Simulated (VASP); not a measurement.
## LiVCuO4: magnetic orders

Wanted: the lowest of several collinear orders of LiVCuO4. The start is a cell from a database of measured crystal structures.

Method: PBE, DFT+U (Cu d 6 eV, V d 3.2 eV), spin-polarised, from parallel moments; plane waves and PAW (Li_sv, V_sv, Cu, O), in the first sound run; inputs show where later runs differ, in VASP 6.6.1.

### Step 1. Set-up

Symmetry: Imma, No. 74, orthorhombic system. Conventional cell: a = 5.662 Å, b = 5.809 Å, c = 8.758 Å, α = 90.00°, β = 90.00°, γ = 90.00°. Li has 6 O at 2.11 to 2.18 Å nearest. Nearest to V lie 4 O at 1.67 to 1.80 Å. Cu has 6 O at 1.97 to 2.41 Å nearest. Nearest to O lie 1 V at 1.67 Å and 2 Li at 2.11 Å and 1 Cu at 2.41 Å. Nearest to O lie 1 V at 1.80 Å and 2 Cu at 1.97 Å and 1 Li at 2.18 Å. Farther neighbours and most contacts between anions are not listed.

Structure file:

```xyz
14
Lattice="-2.8310 2.9045 4.3790 2.8310 -2.9045 4.3790 2.8310 2.9045 -4.3790" Properties=species:S:1:pos:R:3 pbc="T T T"
Li    1.4155    1.4523   -2.1895
Li    1.4155   -1.4523    2.1895
V     0.0000    1.4523    3.3806
V     2.8310    1.4522    0.9984
Cu    0.0000    0.0000    0.0000
Cu    0.0000    2.9045    0.0000
O     0.0000    0.0953    2.4067
O     0.0000    2.8092    2.4067
O     2.8310    2.8092    1.9723
O     2.8310    0.0953    1.9723
O     1.3317    1.4523   -0.0061
O     1.4993   -1.4523    4.3729
O     1.3317    4.3567    0.0061
O     1.4993    1.4523    4.3851
```

### Step 2. Magnetic order, start order ferro

Each run starts from other signs of the moments at the same geometry and cutoff; gentle mixing helps it keep them. Any wave vector in a name is a fraction of the reciprocal vectors of the first cell as typed.

INCAR reads:

```
SYSTEM = LiVCuO4
PREC = Normal
ENCUT = 600
EDIFF = 1E-06
NELM = 150
ISMEAR = -1
SIGMA = 0.1
LREAL = .FALSE.
ALGO = Normal
GGA = PE
NBANDS = 68
ISPIN = 2
MAGMOM = 0 0 2 2 1 1 0 0 0 0 0 0 0 0
LDAU = .TRUE.
LDAUTYPE = 2
LDAUL = -1 2 2 -1
LDAUU = 0 3.2 6 0
LDAUJ = 0 0 0 0
LDAUPRINT = 1
LASPH = .TRUE.
LMAXMIX = 4
LORBIT = 11
LWAVE = .FALSE.
LCHARG = .TRUE.
KPAR = 4
AMIX = 0.2
BMIX = 1E-04
AMIX_MAG = 0.8
BMIX_MAG = 1E-04
```

POSCAR reads:

```
LiVCuO4
1.0
   -2.8310000000      2.9045000000      4.3790000000
    2.8310000000     -2.9045000000      4.3790000000
    2.8310000000      2.9045000000     -4.3790000000
Li V Cu O
2 2 2 8
Direct
    0.0000000000      0.0000000000      0.5000000000
    0.0000000000      0.5000000000      0.0000000000
    0.6360000000      0.3860000000      0.2500000000
    0.3640000000      0.6140000000      0.7500000000
    0.0000000000      0.0000000000      0.0000000000
    0.5000000000      0.0000000000      0.5000000000
    0.2912000000      0.2748000000      0.0164000000
    0.7584000000      0.2748000000      0.4836000000
    0.7088000000      0.7252000000      0.9836000000
    0.2416000000      0.7252000000      0.5164000000
    0.2493000000      0.2345000000      0.4852000000
    0.2493000000      0.7641000000      0.0148000000
    0.7507000000      0.2359000000      0.9852000000
    0.7507000000      0.7655000000      0.5148000000
```

KPOINTS reads:

```
Automatic mesh
0
Gamma
6 6 6
0 0 0
```

PAW data sets: Li_sv, V_sv, Cu and O (PBE family, release 64).

Run with:

```
> mpirun -np 4 vasp_std
```

The program printed:

```text
[banner, memory and clock lines left out]
running    4 mpi-ranks, on    1 nodes
 distrk:  each k-point on    1 cores,    4 groups
 distr:  one band on    1 cores,    1 groups

 POSCAR found type information on POSCAR LiV CuO
 POSCAR found :  4 types and      14 ions
 LDA part: xc-table for (Slater+PW92), standard interpolation
 POSCAR, INCAR and KPOINTS ok, starting setup
 FFT: planning ... GRIDC
 FFT: planning ... GRID_SOFT
 FFT: planning ... GRID
 WAVECAR not read
 entering main loop
       N       E                     dE             d eps       ncg     rms          rms(c)
DAV:   1     0.162169834376E+04    0.16217E+04   -0.54256E+04 12820   0.212E+03
DAV:   2     0.180111099284E+03   -0.14416E+04   -0.13302E+04 13176   0.600E+02
DAV:   3    -0.845999445462E+02   -0.26471E+03   -0.24853E+03 13664   0.244E+02
DAV:   4    -0.110856601143E+03   -0.26257E+02   -0.25841E+02 17912   0.760E+01
DAV:   5    -0.112544970632E+03   -0.16884E+01   -0.16804E+01 21832   0.172E+01    0.714E+01
DAV:   6    -0.848742681617E+02    0.27671E+02   -0.47352E+01 18424   0.737E+01    0.258E+01
DAV:   7    -0.846444469784E+02    0.22982E+00   -0.13492E+01 19892   0.489E+01    0.208E+01
DAV:   8    -0.847806008691E+02   -0.13615E+00   -0.18800E+00 16720   0.695E+00    0.188E+01
DAV:   9    -0.852170308108E+02   -0.43643E+00   -0.10756E+00 16824   0.165E+01    0.588E+00
DAV:  10    -0.849806163925E+02    0.23641E+00   -0.12896E+00 16672   0.127E+01    0.347E+00
DAV:  11    -0.848341933371E+02    0.14642E+00   -0.30432E-01 17880   0.956E+00    0.111E+00
DAV:  12    -0.848327282784E+02    0.14651E-02   -0.61882E-02 18680   0.195E+00    0.498E-01
DAV:  13    -0.848335419671E+02   -0.81369E-03   -0.91546E-03 17480   0.710E-01    0.227E-01
DAV:  14    -0.848337976941E+02   -0.25573E-03   -0.30473E-03 19480   0.100E+00    0.112E-01
DAV:  15    -0.848339347401E+02   -0.13705E-03   -0.53642E-04 19320   0.221E-01    0.766E-02
DAV:  16    -0.848339664152E+02   -0.31675E-04   -0.99328E-05 20992   0.151E-01    0.418E-02
DAV:  17    -0.848339909677E+02   -0.24553E-04   -0.55291E-05 17952   0.948E-02    0.174E-02
DAV:  18    -0.848339912873E+02   -0.31965E-06   -0.98619E-06 17360   0.261E-02
   1 F= -.84833991E+02 E0= -.84833974E+02  d E =-.351295E-04  mag=     2.0000
```

Wall time 3 min (4 MPI ranks of Intel Xeon 6975P-C (Granite Rapids), shared host); peak memory 3.2 GiB; 12 min of CPU time.

Lines that name or quote the potential files are left out of all logs, and their timing lines are given in words.

OUTCAR, selected parts (step 2):

```text
ion  position               nearest neighbor table
   1  0.000  0.000  0.500-   8 2.11  10 2.11   7 2.11   9 2.11  14 2.18  11 2.18
   2  0.000  0.500  0.000-  10 2.11   8 2.11   9 2.11   7 2.11  13 2.18  12 2.18
   3  0.636  0.386  0.250-   7 1.67   8 1.67  13 1.80  14 1.80
   4  0.364  0.614  0.750-   9 1.67  10 1.67  11 1.80  12 1.80
   5  0.000  0.000  0.000-  11 1.97  12 1.97  13 1.97  14 1.97
   6  0.500  0.000  0.500-  11 1.97  12 1.97  13 1.97  14 1.97
   7  0.291  0.275  0.016-   3 1.67   1 2.11   2 2.11
   8  0.758  0.275  0.484-   3 1.67   1 2.11   2 2.11
   9  0.709  0.725  0.984-   4 1.67   1 2.11   2 2.11
  10  0.242  0.725  0.516-   4 1.67   1 2.11   2 2.11
  11  0.249  0.234  0.485-   4 1.80   5 1.97   6 1.97   1 2.18
  12  0.249  0.764  0.015-   4 1.80   5 1.97   6 1.97   2 2.18
  13  0.751  0.236  0.985-   3 1.80   5 1.97   6 1.97   2 2.18
  14  0.751  0.766  0.515-   3 1.80   5 1.97   6 1.97   1 2.18

  LATTYP: Found a body centered orthorhombic cell.
 ALAT       =     5.6620000000
 B/A-ratio  =     1.0259625574
 C/A-ratio  =     1.5468032497

 Subroutine GETGRP returns: Found  8 space group operations
 (whereof  4 operations were pure point group operations)

The static configuration has the point symmetry C_2h.
 The point group associated with its full space group is D_2h.

 Found     46 irreducible k-points:

   k-points           NKPTS =     46   k-points in BZ     NKDIM =     46   number of bands    NBANDS=     68

   dimension x,y,z NGX =    36 NGY =   36 NGZ =   36
   dimension x,y,z NGXF=    72 NGYF=   72 NGZF=   72

   ENCUT  =  600.0 eV  44.10 Ry    6.64 a.u.  11.92 11.92 11.92*2*pi/ulx,y,z

   NELECT =     102.0000    total number of electrons

 k-points in reciprocal lattice and weights: Automatic mesh
   0.00000000  0.00000000  0.00000000       0.005
   0.16666667  0.00000000  0.00000000       0.019
   0.33333333 -0.00000000  0.00000000       0.019
   0.50000000  0.00000000  0.00000000       0.009
   0.00000000  0.16666667 -0.00000000       0.019
   0.16666667  0.16666667  0.00000000       0.037
   0.33333333  0.16666667  0.00000000       0.037
   0.50000000  0.16666667  0.00000000       0.037
  -0.33333333  0.16666667 -0.00000000       0.037
[...]
-0.33333333 -0.33333333  0.33333333       0.009
   0.50000000  0.50000000  0.50000000       0.005

atom =   3  type =  2  l = 2

 onsite density matrix

spin component  1

  0.2398 -0.0000  0.0000  0.0000 -0.0000
 -0.0000  0.4266  0.0000 -0.0000  0.0000
  0.0000  0.0000  0.2413  0.0000  0.0179
  0.0000 -0.0000  0.0000  0.3299  0.0000
 -0.0000  0.0000  0.0179  0.0000  0.3837

spin component  2

  0.2316 -0.0000  0.0000  0.0000 -0.0000
 -0.0000  0.4246  0.0000 -0.0000  0.0000
  0.0000  0.0000  0.2407  0.0000  0.0137
  0.0000 -0.0000  0.0000  0.3138  0.0000
 -0.0000  0.0000  0.0137  0.0000  0.3857

 occupancies and eigenvectors

  o =  0.2316  v =  0.0000  0.0000  0.0000  0.0000  0.0000  1.0000  0.0000  0.0000  0.0000  0.0000      0.0000  0.0000  0.0000  0.0000  0.0000  0.0000  0.0000  0.0000  0.0000  0.0000
  o =  0.2391  v =  0.0000 -0.0000 -0.9924 -0.0000  0.1230  0.0000  0.0000  0.0000  0.0000  0.0000      0.0000  0.0000  0.0000  0.0000  0.0000  0.0000  0.0000  0.0000  0.0000  0.0000
  o =  0.2394  v =  0.0000  0.0000  0.0000  0.0000  0.0000  0.0000 -0.0000  0.9956  0.0000 -0.0936      0.0000  0.0000  0.0000  0.0000  0.0000  0.0000  0.0000  0.0000  0.0000  0.0000
  o =  0.2398  v =  1.0000  0.0000  0.0000  0.0000  0.0000  0.0000  0.0000  0.0000  0.0000  0.0000      0.0000  0.0000  0.0000  0.0000  0.0000  0.0000  0.0000  0.0000  0.0000  0.0000
  o =  0.3138  v =  0.0000  0.0000  0.0000  0.0000  0.0000  0.0000 -0.0000 -0.0000  1.0000 -0.0000      0.0000  0.0000  0.0000  0.0000  0.0000  0.0000  0.0000  0.0000  0.0000  0.0000
  o =  0.3299  v =  0.0000 -0.0000 -0.0000  1.0000 -0.0000  0.0000  0.0000  0.0000  0.0000  0.0000      0.0000  0.0000  0.0000  0.0000  0.0000  0.0000  0.0000  0.0000  0.0000  0.0000
  o =  0.3859  v =  0.0000 -0.0000 -0.1230 -0.0000 -0.9924  0.0000  0.0000  0.0000  0.0000  0.0000      0.0000  0.0000  0.0000  0.0000  0.0000  0.0000  0.0000  0.0000  0.0000  0.0000
  o =  0.3870  v =  0.0000  0.0000  0.0000  0.0000  0.0000  0.0000 -0.0000 -0.0936 -0.0000 -0.9956      0.0000  0.0000  0.0000  0.0000  0.0000  0.0000  0.0000  0.0000  0.0000  0.0000
  o =  0.4246  v =  0.0000  0.0000  0.0000  0.0000  0.0000  0.0000  1.0000 -0.0000  0.0000 -0.0000      0.0000  0.0000  0.0000  0.0000  0.0000  0.0000  0.0000  0.0000  0.0000  0.0000
  o =  0.4266  v =  0.0000 -1.0000  0.0000 -0.0000  0.0000  0.0000  0.0000  0.0000  0.0000  0.0000      0.0000  0.0000  0.0000  0.0000  0.0000  0.0000  0.0000  0.0000  0.0000  0.0000

atom =   4  type =  2  l = 2

 onsite density matrix

spin component  1

  0.2398 -0.0000  0.0000  0.0000 -0.0000
 -0.0000  0.4266 -0.0000 -0.0000  0.0000
  0.0000 -0.0000  0.2413  0.0000  0.0179
  0.0000 -0.0000  0.0000  0.3299  0.0000
 -0.0000  0.0000  0.0179  0.0000  0.3837

spin component  2

  0.2316 -0.0000  0.0000  0.0000 -0.0000
 -0.0000  0.4246 -0.0000 -0.0000  0.0000
  0.0000 -0.0000  0.2407  0.0000  0.0137
  0.0000 -0.0000  0.0000  0.3138  0.0000
 -0.0000  0.0000  0.0137  0.0000  0.3857

 occupancies and eigenvectors

  o =  0.2316  v =  0.0000  0.0000  0.0000  0.0000  0.0000  1.0000  0.0000  0.0000  0.0000  0.0000      0.0000  0.0000  0.0000  0.0000  0.0000  0.0000  0.0000  0.0000  0.0000  0.0000
  o =  0.2391  v =  0.0000  0.0000 -0.9924 -0.0000  0.1230  0.0000  0.0000  0.0000  0.0000  0.0000      0.0000  0.0000  0.0000  0.0000  0.0000  0.0000  0.0000  0.0000  0.0000  0.0000
  o =  0.2394  v =  0.0000  0.0000  0.0000  0.0000  0.0000  0.0000 -0.0000  0.9956 -0.0000 -0.0936      0.0000  0.0000  0.0000  0.0000  0.0000  0.0000  0.0000  0.0000  0.0000  0.0000
  o =  0.2398  v =  1.0000  0.0000  0.0000  0.0000  0.0000  0.0000  0.0000  0.0000  0.0000  0.0000      0.0000  0.0000  0.0000  0.0000  0.0000  0.0000  0.0000  0.0000  0.0000  0.0000
  o =  0.3138  v =  0.0000  0.0000  0.0000  0.0000  0.0000  0.0000  0.0000  0.0000  1.0000  0.0000      0.0000  0.0000  0.0000  0.0000  0.0000  0.0000  0.0000  0.0000  0.0000  0.0000
  o =  0.3299  v =  0.0000 -0.0000 -0.0000  1.0000 -0.0000  0.0000  0.0000  0.0000  0.0000  0.0000      0.0000  0.0000  0.0000  0.0000  0.0000  0.0000  0.0000  0.0000  0.0000  0.0000
  o =  0.3859  v =  0.0000 -0.0000 -0.1230 -0.0000 -0.9924  0.0000  0.0000  0.0000  0.0000  0.0000      0.0000  0.0000  0.0000  0.0000  0.0000  0.0000  0.0000  0.0000  0.0000  0.0000
  o =  0.3870  v =  0.0000  0.0000  0.0000  0.0000  0.0000  0.0000  0.0000 -0.0936  0.0000 -0.9956      0.0000  0.0000  0.0000  0.0000  0.0000  0.0000  0.0000  0.0000  0.0000  0.0000
[...]
o =  0.9754  v = -0.0246  0.0000  0.0000 -0.9997 -0.0000  0.0000  0.0000  0.0000  0.0000  0.0000      0.0000  0.0000  0.0000  0.0000  0.0000  0.0000  0.0000  0.0000  0.0000  0.0000
  o =  0.9798  v =  0.0000  0.0000  0.0000  0.0000  0.0000  0.0000 -0.0552 -0.1364  0.0000 -0.9891      0.0000  0.0000  0.0000  0.0000  0.0000  0.0000  0.0000  0.0000  0.0000  0.0000
  o =  0.9805  v = -0.0000  0.1046  0.0299 -0.0000  0.9941  0.0000  0.0000  0.0000  0.0000  0.0000      0.0000  0.0000  0.0000  0.0000  0.0000  0.0000  0.0000  0.0000  0.0000  0.0000
  o =  0.9820  v =  0.0000  0.0000  0.0000  0.0000  0.0000  0.0000 -0.2584  0.9588  0.0000 -0.1178      0.0000  0.0000  0.0000  0.0000  0.0000  0.0000  0.0000  0.0000  0.0000  0.0000
  o =  0.9850  v = -0.0000  0.2019 -0.9794 -0.0000  0.0082  0.0000  0.0000  0.0000  0.0000  0.0000      0.0000  0.0000  0.0000  0.0000  0.0000  0.0000  0.0000  0.0000  0.0000  0.0000
  o =  1.0232  v = -0.9997 -0.0000  0.0000  0.0246 -0.0000  0.0000  0.0000  0.0000  0.0000  0.0000      0.0000  0.0000  0.0000  0.0000  0.0000  0.0000  0.0000  0.0000  0.0000  0.0000

 average (electrostatic) potential at core
       1 -59.1494       2 -59.1494       3 -77.9273       4 -77.9273       5 -67.0098
       6 -67.0098       7 -70.8876       8 -70.8876       9 -70.8876      10 -70.8876
      11 -71.1066      12 -71.1066      13 -71.1066      14 -71.1066

 E-fermi :   4.0288

 spin component 1
 k-point     1 :       0.0000    0.0000    0.0000
  band No.  band energies     occupation
    ...
     48       2.1054      1.00000
     49       2.1692      1.00000
     50       2.7592      1.00000
     51       2.9300      0.99998
     52       3.0995      0.99991
     53       6.1595      0.00000
     54       6.2061      0.00000
     55       6.5151      0.00000
     56       6.8423      0.00000
     57       7.3553      0.00000
    ...

 k-point     2 :       0.1667    0.0000    0.0000
  band No.  band energies     occupation
    ...
     48       2.1688      1.00000
     49       2.1802      1.00000
     50       2.7056      1.00000
     51       2.8243      0.99999
     52       2.9622      0.99998
     53       6.1956      0.00000
     54       6.2558      0.00000
     55       6.5137      0.00000
     56       6.8152      0.00000
     57       7.2389      0.00000
    ...

 k-point     3 :       0.3333   -0.0000    0.0000
  band No.  band energies     occupation
    ...
     48       2.2246      1.00000
     49       2.3398      1.00000
     50       2.5954      1.00000
     51       2.6124      1.00000
     52       2.6814      1.00000
     53       6.2838      0.00000
     54       6.3634      0.00000
     55       6.5007      0.00000
     56       6.7519      0.00000
     57       7.0254      0.00000
    ...

 k-point     4 :       0.5000    0.0000    0.0000
  band No.  band energies     occupation
    ...
     48       2.2241      1.00000
     49       2.4385      1.00000
     50       2.4913      1.00000
     51       2.5351      1.00000
     52       2.5390      1.00000
     53       6.3408      0.00000
     54       6.4276      0.00000
     55       6.4857      0.00000
     56       6.7100      0.00000
     57       7.0302      0.00000
    ...

 k-point     5 :       0.0000    0.1667   -0.0000
  band No.  band energies     occupation
    ...
     48       2.0496      1.00000
     49       2.0643      1.00000
     50       2.6979      1.00000
     51       2.8535      0.99999
     52       3.0414      0.99995
     53       6.2180      0.00000
     54       6.2200      0.00000
     55       6.5181      0.00000
     56       6.7789      0.00000
     57       7.1816      0.00000
    ...

 k-point     6 :       0.1667    0.1667    0.0000
  band No.  band energies     occupation
    ...
     48       2.0355      1.00000
     49       2.1447      1.00000
     50       2.6532      1.00000
     51       2.7094      1.00000
     52       2.8707      0.99999
     53       6.2514      0.00000
     54       6.2962      0.00000
     55       6.5005      0.00000
     56       6.7372      0.00000
     57       7.1330      0.00000
    ...

  Total        3.8858201      4.6462910      3.8438082      0.0000000     -0.0000000      0.0000000
  in kB       43.2262024     51.6857481     42.7588584      0.0000000     -0.0000000      0.0000000
  external PRESSURE =      45.8902696 kB  Pullay stress =       0.0000000 kB

  energy-cutoff  :      600.00
  volume of cell :      144.03
      direct lattice vectors                 reciprocal lattice vectors
    -2.831000000  2.904500000  4.379000000     0.000000000  0.172146669  0.114181320
     2.831000000 -2.904500000  4.379000000     0.176616037  0.000000000  0.114181320
     2.831000000  2.904500000 -4.379000000     0.176616037  0.172146669  0.000000000

 POSITION                                       TOTAL-FORCE (eV/Angst)
 -----------------------------------------------------------------------------------
      1.41550      1.45225     -2.18950         0.000000      0.000000      0.000000
      1.41550     -1.45225      2.18950         0.000000      0.000000     -0.000000
      0.00000      1.45225      3.38059         0.000000      0.000000      0.388897
      2.83100      1.45225      0.99841         0.000000      0.000000     -0.388897
      0.00000      0.00000      0.00000         0.000000      0.000000     -0.000000
      0.00000      2.90450      0.00000         0.000000      0.000000      0.000000
     -0.00000      0.09527      2.40670         0.000000     -0.742973     -0.491565
     -0.00000      2.80923      2.40670         0.000000      0.742973     -0.491565
      2.83100      2.80923      1.97230         0.000000      0.742973      0.491565
      2.83100      0.09527      1.97230         0.000000     -0.742973      0.491565
      1.33170      1.45225     -0.00613        -0.288003      0.000000     -0.258999
      1.49930     -1.45225      4.37287         0.288003      0.000000     -0.258999
      1.33170      4.35675      0.00613        -0.288003      0.000000      0.258999
      1.49930      1.45225      4.38513         0.288003     -0.000000      0.258999
 -----------------------------------------------------------------------------------
    total drift:                                0.000000      0.000000     -0.000000

  FREE ENERGIE OF THE ION-ELECTRON SYSTEM (eV)
  ---------------------------------------------------
  free  energy   TOTEN  =       -84.8339912873 eV

  energy  without entropy=      -84.8339561578  energy(sigma->0) =      -84.83397372

 total charge
# of ion       s       p       d       tot
------------------------------------------
    1        2.013   0.043   0.000   2.056
    2        2.013   0.043   0.000   2.056
    3        2.405   6.432   3.168  12.005
    4        2.405   6.432   3.168  12.005
    5        0.340   0.375   9.126   9.840
    6        0.340   0.375   9.126   9.840
    7        1.581   3.445   0.000   5.026
    8        1.581   3.445   0.000   5.026
    9        1.581   3.445   0.000   5.026
   10        1.581   3.445   0.000   5.026
   11        1.560   3.482   0.000   5.042
   12        1.560   3.482   0.000   5.042
   13        1.560   3.482   0.000   5.042
   14        1.560   3.482   0.000   5.042
--------------------------------------------------
tot         22.078  41.408  24.588  88.074

 magnetization (x)
# of ion       s       p       d       tot
------------------------------------------
    1       -0.000   0.000   0.000   0.000
    2       -0.000   0.000   0.000   0.000
    3        0.002   0.004   0.025   0.030
    4        0.002   0.004   0.025   0.030
    5       -0.002  -0.000   0.730   0.728
    6       -0.002  -0.000   0.730   0.728
    7        0.000   0.011   0.000   0.011
    8        0.000   0.011   0.000   0.011
    9        0.000   0.011   0.000   0.011
   10        0.000   0.011   0.000   0.011
   11        0.007   0.086   0.000   0.094
   12        0.007   0.086   0.000   0.094
   13        0.007   0.086   0.000   0.094
   14        0.007   0.086   0.000   0.094
--------------------------------------------------
tot          0.028   0.397   1.511   1.936

[... 6 further parts left out ...]
```

The magnetic state follows from one typed start and may not be the lowest. The gap is read on the k-mesh alone, so it is an upper bound where the band edges lie off the mesh.

This step gave:

- electronic cycles: 18
- electrons: 102
- free energy (TOTEN): -84.8340 eV
- Fermi energy: 4.029 eV
- moment of the cell, from the last line of the log: 2 μB
- metallic: no
- gap on the k-mesh: 1.970 eV
- least direct gap on the k-mesh: 2.139 eV

Spin moment in the PAW sphere by atom:

| atom | spin moment in the PAW sphere (μB) |
| --- | --- |
| Li1 | 0.000 |
| Li2 | 0.000 |
| V3 | 0.030 |
| V4 | 0.030 |
| Cu5 | 0.728 |
| Cu6 | 0.728 |
| O7 | 0.011 |
| O8 | 0.011 |
| O9 | 0.011 |
| O10 | 0.011 |
| O11 | 0.094 |
| O12 | 0.094 |
| O13 | 0.094 |
| O14 | 0.094 |

Force by atom:

| atom | x (eV/Å) | y (eV/Å) | z (eV/Å) | size |
| --- | --- | --- | --- | --- |
| Li1 | 0.000 | 0.000 | 0.000 | 0.000 |
| Li2 | 0.000 | 0.000 | 0.000 | 0.000 |
| V3 | 0.000 | 0.000 | 0.389 | 0.389 |
| V4 | 0.000 | 0.000 | -0.389 | 0.389 |
| Cu5 | 0.000 | 0.000 | 0.000 | 0.000 |
| Cu6 | 0.000 | 0.000 | 0.000 | 0.000 |
| O7 | 0.000 | -0.743 | -0.492 | 0.891 |
| O8 | 0.000 | 0.743 | -0.492 | 0.891 |
| O9 | 0.000 | 0.743 | 0.492 | 0.891 |
| O10 | 0.000 | -0.743 | 0.492 | 0.891 |
| O11 | -0.288 | 0.000 | -0.259 | 0.387 |
| O12 | 0.288 | 0.000 | -0.259 | 0.387 |
| O13 | -0.288 | 0.000 | 0.259 | 0.387 |
| O14 | 0.288 | 0.000 | 0.259 | 0.387 |

(Continued in part 2 of 3.)

[Lines on the potential files, build, host, timing and source positions are cut from VASP's logs without a mark.]

[Logs are printed without paths, hosts, clocks, repeated set-up lines and the standing remarks that a program may print on its own settings, such as how far it seeks lower states.]

[Hosts, paths, dates, database ids (printed as entryN), source tags and the programs' standing remarks are cut or masked in the printed files.]

[Runs that stopped without an error message from VASP are left out.]

[In band tables of VASP the shares of atoms and orbitals are scaled to a sum of 1 inside the atoms' spheres.]
